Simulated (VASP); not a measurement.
# SrIr2 (Fd-3m) in VASP: a series of runs

Runs on SrIr2. Level: PBEsol. Tasks: single point, relaxation of cell and atoms.

Program: VASP 6.6.1. These are calculated values, not measurements. Logs are shortened: lines on timing, memory, paths and dates and some standing lists are left out, and cuts for length are marked.

## (1) The cell of the first run

It takes space group Fd-3m (No. 227, cubic). The conventional cell has a = 7.646 Å, b = 7.646 Å, c = 7.646 Å, α = 90.00°, β = 90.00°, γ = 90.00°. Within 4.2 Å of Sr (site symmetry -43m) lie 12 Ir at 3.17 Å and 4 Sr at 3.31 Å. Within 3.6 Å of Ir (site symmetry -3m) lie 6 Ir at 2.70 Å and 6 Sr at 3.17 Å.

## (2) Single point, PBEsol

INCAR reads:

```
SYSTEM = SrIr2
  PREC = Accurate
  ENCUT = 500
  EDIFF = 1E-6
  ISMEAR = -1
  SIGMA = 0.15
  LREAL = .FALSE.
  LASPH = .TRUE.
  NELM = 120
  ALGO = Normal
  ISIF = 2
  LWAVE = .FALSE.
  LCHARG = .FALSE.
  GGA = PS
  NBANDS = 37
  GGA_COMPAT = .FALSE.
```

KPOINTS reads:

```
Automatic mesh
0
G
  8 8 8
  0 0 0
```

POSCAR reads:

```
SrIr2
1.0
    0.0000000000      3.8229144351      3.8229144351
    3.8229144351      0.0000000000      3.8229144351
    3.8229144351      3.8229144351      0.0000000000
Sr Ir
2 4
Direct
    0.0000000000      0.0000000000      0.0000000000
    0.2500000000      0.2500000000      0.2500000000
    0.6250000000      0.6250000000      0.6250000000
    0.1250000000      0.6250000000      0.6250000000
    0.6250000000      0.6250000000      0.1250000000
    0.6250000000      0.1250000000      0.6250000000
```

Potentials or basis: VASP PAW PBE potentials, release 64 (Sr_sv, Ir).

Command:

```console
$ cat potpaw_PBE.64/Sr_sv/POTCAR potpaw_PBE.64/Ir/POTCAR > POTCAR
$ mpirun -np 1 vasp_std > vasp.out
```

OUTCAR:

```text
SYSTEM = SrIr2
   PREC = Accurate
   ENCUT = 500
   EDIFF = 1E-6
   ISMEAR = -1
   LREAL = .FALSE.
   LASPH = .TRUE.
   NELM = 120
   ISIF = 2
   GGA = PS

 ion  position               nearest neighbor table
   1  0.000  0.000  0.000-   3 3.17   5 3.17   6 3.17   3 3.17   4 3.17   5 3.17   3 3.17   4 3.17
                             6 3.17   4 3.17   5 3.17   6 3.17   2 3.31   2 3.31   2 3.31   2 3.31
   2  0.250  0.250  0.250-   4 3.17   5 3.17   6 3.17   3 3.17   4 3.17   6 3.17   3 3.17   4 3.17
                             5 3.17   3 3.17   5 3.17   6 3.17   1 3.31   1 3.31   1 3.31   1 3.31
   3  0.625  0.625  0.625-   4 2.70   5 2.70   6 2.70   5 2.70   6 2.70   4 2.70   1 3.17   2 3.17
                             1 3.17   2 3.17   1 3.17   2 3.17
   4  0.125  0.625  0.625-   3 2.70   5 2.70   6 2.70   3 2.70   5 2.70   6 2.70   2 3.17   1 3.17
                             1 3.17   2 3.17   2 3.17   1 3.17
   5  0.625  0.625  0.125-   3 2.70   3 2.70   4 2.70   6 2.70   6 2.70   4 2.70   1 3.17   2 3.17
                             1 3.17   2 3.17   1 3.17   2 3.17
   6  0.625  0.125  0.625-   3 2.70   5 2.70   3 2.70   4 2.70   5 2.70   4 2.70   2 3.17   1 3.17
                             2 3.17   2 3.17   1 3.17   1 3.17

  LATTYP: Found a face centered cubic cell.
 ALAT       =     7.6458288702

  Lattice vectors:

 A1 = (   0.0000000000,   3.8229144351,   3.8229144351)
 A2 = (   3.8229144351,   0.0000000000,   3.8229144351)
 A3 = (   3.8229144351,   3.8229144351,   0.0000000000)

Analysis of symmetry for initial positions (statically):
=====================================================================
 Subroutine PRICEL returns:
 Original cell was already a primitive cell.

 Routine SETGRP: Setting up the symmetry group for a
 face centered cubic supercell.

 Subroutine GETGRP returns: Found 48 space group operations
 (whereof 24 operations were pure point group operations)
 out of a pool of 48 trial point group operations.

The static configuration has the point symmetry T_d .
 The point group associated with its full space group is O_h .

Analysis of symmetry for dynamics (positions and initial velocities):
=====================================================================
 Subroutine PRICEL returns:
 Original cell was already a primitive cell.

 Routine SETGRP: Setting up the symmetry group for a
 face centered cubic supercell.

 Subroutine GETGRP returns: Found 48 space group operations
 (whereof 24 operations were pure point group operations)
 out of a pool of 48 trial point group operations.

The dynamic configuration has the point symmetry T_d .
 The point group associated with its full space group is O_h .

 Subroutine INISYM returns: Found 48 space group operations
 (whereof 24 operations are pure point group operations),
 and found     1 'primitive' translations

----------------------------------------------------------------------------------------

                                     Primitive cell

  volume of cell :     111.7413

  direct lattice vectors                    reciprocal lattice vectors
     0.000000000  3.822914435  3.822914435    -0.130790267  0.130790267  0.130790267
     3.822914435  0.000000000  3.822914435     0.130790267 -0.130790267  0.130790267
     3.822914435  3.822914435  0.000000000     0.130790267  0.130790267 -0.130790267

  length of vectors
     5.406417442  5.406417442  5.406417442     0.226535388  0.226535388  0.226535388

  position of ions in fractional coordinates (direct lattice)
     0.000000000  0.000000000  0.000000000
     0.250000000  0.250000000  0.250000000
     0.625000000  0.625000000  0.625000000
     0.125000000  0.625000000  0.625000000
     0.625000000  0.625000000  0.125000000
     0.625000000  0.125000000  0.625000000

  ion indices of the primitive-cell ions
   primitive index   ion index
                 1           1
                 2           2
                 3           3
                 4           4
                 5           5
                 6           6

----------------------------------------------------------------------------------------

 KPOINTS: Automatic mesh

Automatic generation of k-mesh.
 Grid dimensions read from file:
 generate k-points for:    8    8    8

 Generating k-lattice:

  Cartesian coordinates                     Fractional coordinates (reciprocal lattice)
    -0.016348783  0.016348783  0.016348783     0.125000000  0.000000000  0.000000000
     0.016348783 -0.016348783  0.016348783     0.000000000  0.125000000  0.000000000
     0.016348783  0.016348783 -0.016348783     0.000000000  0.000000000  0.125000000

  Length of vectors
     0.028316923  0.028316923  0.028316923

  Shift w.r.t. Gamma in fractional coordinates (k-lattice)
     0.000000000  0.000000000  0.000000000

 Subroutine IBZKPT returns following result:
 ===========================================

 Found     29 irreducible k-points:

 Following reciprocal coordinates:
            Coordinates               Weight
  0.000000  0.000000  0.000000      1.000000
  0.125000  0.000000  0.000000      8.000000
  0.250000  0.000000  0.000000      8.000000
  0.375000  0.000000  0.000000      8.000000
  0.500000  0.000000  0.000000      4.000000
  0.125000  0.125000  0.000000      6.000000
[... 16 lines left out ...]
  0.500000  0.250000  0.125000     48.000000
 -0.375000  0.250000  0.125000     24.000000
 [... further k-points ...]
   k-points           NKPTS =     29   k-points in BZ     NKDIM =     29   number of bands    NBANDS=     37
   number of dos      NEDOS =    301   number of ions     NIONS =      6
   total plane-waves  NPLWV =  64000
   dimension x,y,z NGX =    40 NGY =   40 NGZ =   40
   dimension x,y,z NGXF=    80 NGYF=   80 NGZF=   80
   ions per type =               2   4
   NGX,Y,Z   is equivalent  to a cutoff of  12.30, 12.30, 12.30 a.u.
   NGXF,Y,Z  is equivalent  to a cutoff of  24.60, 24.60, 24.60 a.u.
 SYSTEM =  SrIr2
   PREC   = accura    normal or accurate (medium, high low for compatibility)
   ISTART =      0    job   : 0-new  1-cont  2-samecut
   ICHARG =      2    charge: 1-file 2-atom 10-const
   ISPIN  =      1    spin polarized calculation?
   LNONCOLLINEAR =      F non collinear calculations
   LSORBIT =      F    spin-orbit coupling
   LASPH  =      T    aspherical Exc in radial PAW
   ENCUT  =  500.0 eV  36.75 Ry    6.06 a.u.   9.86  9.86  9.86*2*pi/ulx,y,z
   NELM   =    120;   NELMIN=  2; NELMDL= -5     # of ELM steps
   EDIFF  = 0.1E-05   stopping-criterion for ELM
   LREAL  =      F    real-space projection
   EDIFFG = 0.1E-04   stopping-criterion for IOM
   NSW    =      0    number of steps for IOM
   IBRION =     -1    ionic relax: 0-MD 1-quasi-New 2-CG
   NFREE  =      0    steps in history (QN), initial steepest desc. (CG)
   ISIF   =      2    stress and relaxation
   ISYM   =      2    0-nonsym 1-usesym 2-fastsym
   POTIM  = 0.5000    time-step for ionic-motion
   TEBEG  =    0.0;   TEEND  =   0.0 temperature during run
   PSTRESS=    0.0 pullay stress
   NELECT =      56.0000    total number of electrons
   NUPDOWN=      -1.0000    fix difference up-down
   EMIN   =  10.00;   EMAX   =-10.00  energy-range for DOS
   EFERMI =   0.00;   METHOD = LEGACY
   ISMEAR =    -1;   SIGMA  =   0.15  broadening in eV -4-tet -1-fermi 0-gaus
   EFERMI_NEDOS =   21; number of points for ismear=-14 and -15
   IALGO  =     38    algorithm
   IMIX   =      4    mixing-type and parameters
     AMIX     =   0.40;   BMIX     =  1.00
     AMIX_MAG =   1.60;   BMIX_MAG =  1.00
  volume/ion in A,a.u.               =      18.62       125.68
  Fermi-wavevector in a.u.,A,eV,Ry     =   1.300368  2.457339 23.006865  1.690957
  Thomas-Fermi vector in A             =   2.431571
   LORBIT       =      0    0 simple, 1 ext, 2 COOP (PROOUT), +10 PAW based schemes
   GGA     = PS    functional components
   LHFCALC =     F    Hartree Fock is set to
   AEXX    =    0.0000 exact exchange contribution
   IVDW    =     0    specifies the selected vdW correction
   LEPSILON=     F    determine dielectric tensor
   LRPA    =     F    only Hartree local field effects (RPA)
 non-spin polarized calculation
  energy-cutoff  :      500.00
  volume of cell :      111.74
 maximum number of plane-waves:      2874
   NGX = 19   NGY = 19   NGZ = 19

 number of electron      56.0000003 magnetization

 Free energy of the ion-electron system (eV)
  ---------------------------------------------------
  ext. energy  EPLUGINS =         0.00000000
  ---------------------------------------------------
  free energy    TOTEN  =       -44.56199126 eV

  energy without entropy =      -44.13264428  energy(sigma->0) =      -44.34731777

 E-fermi :   6.0979     XC(G=0): -12.1207

 val. band max:        6.0693535327   @ k =   0.5000   0.1250   0.0000
 cond. band min:       6.1029985782   @ k =   0.5000   0.0000   0.0000
 fundamental gap:      0.0336450455
 Fermi energy:         6.0979063532

 k-point     1 :       0.0000    0.0000    0.0000
  band No.  band energies     occupation
      1     -27.8199      2.00000
      2     -27.5867      2.00000
      3     -10.2771      2.00000
      4     -10.2771      2.00000
      5     -10.2771      2.00000
      6      -9.6953      2.00000
[... 29 lines left out ...]
     36      10.7979      0.00000
     37      10.7979      0.00000

 k-point     2 :       0.1250    0.0000    0.0000
  band No.  band energies     occupation
      1     -27.8130      2.00000
      2     -27.5935      2.00000
      3     -10.2837      2.00000
      4     -10.2837      2.00000
      5     -10.2718      2.00000
      6      -9.7132      2.00000
[... 29 lines left out ...]
     36      10.6657      0.00000
     37      10.6658      0.00000

 k-point     3 :       0.2500    0.0000    0.0000
  band No.  band energies     occupation
      1     -27.7944      2.00000
      2     -27.6117      2.00000
      3     -10.2986      2.00000
      4     -10.2986      2.00000
      5     -10.2839      2.00000
      6      -9.7258      2.00000
[... 29 lines left out ...]
     36      10.3904      0.00000
     37      10.3904      0.00000
[... 761 lines left out ...]
 k-point    23 :       0.5000    0.2500    0.1250
  band No.  band energies     occupation
      1     -27.7555      2.00000
      2     -27.6500      2.00000
      3     -10.4243      2.00000
      4     -10.3457      2.00000
      5     -10.1611      2.00000
      6      -9.8287      2.00000
[... 29 lines left out ...]
     36      10.2124      0.00000
     37      10.4529      0.00000

 k-point    24 :      -0.3750    0.2500    0.1250
  band No.  band energies     occupation
      1     -27.7427      2.00000
      2     -27.6627      2.00000
      3     -10.4457      2.00000
      4     -10.3531      2.00000
      5     -10.1584      2.00000
      6      -9.8257      2.00000
[... 29 lines left out ...]
     36      10.2148      0.00000
     37      11.0712      0.00000

 [... further k-points ...]
[... 5 lines left out ...]
  --------------------------------------------------------------------------------------
  -------------------------------------------------------------------------------------
  Total        0.3934646      0.3934646      0.3934646      0.0000000      0.0000000      0.0000000
  in kB        5.6416026      5.6416026      5.6416026      0.0000000      0.0000000      0.0000000
  external PRESSURE =       5.6416026 kB  Pullay stress =       0.0000000 kB

 VOLUME and BASIS-vectors are now :
 -----------------------------------------------------------------------------
  energy-cutoff  :      500.00
  volume of cell :      111.74
      direct lattice vectors                 reciprocal lattice vectors
     0.000000000  3.822914435  3.822914435    -0.130790267  0.130790267  0.130790267
     3.822914435  0.000000000  3.822914435     0.130790267 -0.130790267  0.130790267
     3.822914435  3.822914435  0.000000000     0.130790267  0.130790267 -0.130790267

 POSITION                                       TOTAL-FORCE (eV/Angst)
 -----------------------------------------------------------------------------------
      0.00000      0.00000      0.00000         0.000000      0.000000      0.000000
      1.91146      1.91146      1.91146        -0.000000     -0.000000     -0.000000
      4.77864      4.77864      4.77864        -0.000000     -0.000000     -0.000000
      4.77864      2.86719      2.86719        -0.000000     -0.000000     -0.000000
      2.86719      2.86719      4.77864        -0.000000     -0.000000     -0.000000
      2.86719      4.77864      2.86719        -0.000000     -0.000000     -0.000000
 -----------------------------------------------------------------------------------
    total drift:                                0.000000      0.000000      0.000000

  FREE ENERGIE OF THE ION-ELECTRON SYSTEM (eV)
  ---------------------------------------------------
  free  energy   TOTEN  =       -44.5619912617 eV

  energy  without entropy=      -44.1326442843  energy(sigma->0) =      -44.34731777
```

It took 53 s on 1 thread of Intel Xeon 6975P-C (Granite Rapids), shared host; peak memory 0.29 GiB.

What came out:

```yaml
Free_energy: -44.5620 eV
Pressure: 0.6 GPa
Band_gap_on_the_k_mesh: zero (bands 28 and 29 overlap by 1.00 eV)
```

Caveat: the PAW data sets were made with another functional, which shifts forces and pressure a little; spin-orbit coupling is left out, which moves the levels of the heavy elements.

## (3) Relaxation of cell and atoms, PBEsol

This run uses another cell than the first one, of 18.57 Å³/atom.

INCAR reads:

```
SYSTEM = SrIr2
PREC = Accurate ; ENCUT = 500
EDIFF = 1E-7 ; ISMEAR = -1
SIGMA = 0.15 ; LREAL = .FALSE.
LASPH = .TRUE. ; NELM = 120
ALGO = Normal ; ISIF = 3
LWAVE = .FALSE. ; LCHARG = .FALSE.
GGA = PS ; IBRION = 2
NSW = 80 ; EDIFFG = -0.001
GGA_COMPAT = .FALSE. ; NELMIN = 4
```

KPOINTS reads:

```
regular mesh
0
G
  8 8 8
  0 0 0
```

Edit POSCAR of step 2 so:

```diff
@@ -2,5 +2,5 @@
 1.0
-    0.0000000000      3.8229144351      3.8229144351
-    3.8229144351      0.0000000000      3.8229144351
-    3.8229144351      3.8229144351      0.0000000000
+    0.0000000000      3.8195554108      3.8195554108
+    3.8195554108      0.0000000000      3.8195554108
+    3.8195554108      3.8195554108      0.0000000000
 Sr Ir
```

Potentials or basis: VASP PAW PBE potentials, release 64 (Sr_sv, Ir).

Command:

```console
$ cat potpaw_PBE.64/Sr_sv/POTCAR potpaw_PBE.64/Ir/POTCAR > POTCAR
$ mpirun -np 1 vasp_std > vasp.out
```

Wall time 2.9 min (1 thread of Intel Xeon 6975P-C (Granite Rapids), shared host); peak memory 0.3 GiB.

The run converged. Its results:

- Free energy: -44.5625 eV
- Relaxed volume: 18.69 Å³/atom
- Relaxed cell: a = 5.412 Å, b = 5.412 Å, c = 5.412 Å, α = 60.00°, β = 60.00°, γ = 60.00°
- Space group after relaxing (to 0.1 Å): Fd-3m (No. 227)
- Energy gained by relaxing: 0.3 meV/atom
- Ionic steps: 3
- Pressure after relaxing: 0.0 GPa
- Band gap on the k mesh: zero (bands 28 and 29 overlap by 1.01 eV)

Step by step:
```tsv
step	energy change (eV)	largest force (eV/Å)	pressure (GPa)	volume (Å³)
1	0.0000	0.0000	1.00	111.45
2	0.0047	0.0000	-1.75	113.34
3	-0.0021	0.0000	0.00	112.12
```

Final structure:
```
CELL_PARAMETERS angstrom
0.00000 3.82719 3.82719
3.82719 0.00000 3.82719
3.82719 3.82719 0.00000
ATOMIC_POSITIONS crystal
Sr 0.00000 0.00000 0.00000
Sr 0.25000 0.25000 0.25000
Ir 0.62500 0.62500 0.62500
Ir 0.12500 0.62500 0.62500
Ir 0.62500 0.62500 0.12500
Ir 0.62500 0.12500 0.62500
```

Levels at points of the mesh, in eV from the Fermi level:
```tsv
k point	band 25	band 26	band 27	band 28	band 29	band 30	band 31	band 32
(0.00, 0.00, 0.00)	-0.21	-0.21	0.81	0.81	1.24	1.37	1.37	1.37
(0.50, 0.00, 0.00)	-0.43	-0.43	-0.40	0.00	0.00	1.90	2.31	2.57
(0.50, 0.50, 0.00)	-1.62	-1.62	-0.31	-0.31	-0.20	-0.20	1.88	1.88
```

Caveat: the PAW data sets were made with another functional, which shifts forces and pressure a little; spin-orbit coupling is left out, which moves the levels of the heavy elements.

(Continued in part 2 of 2.)
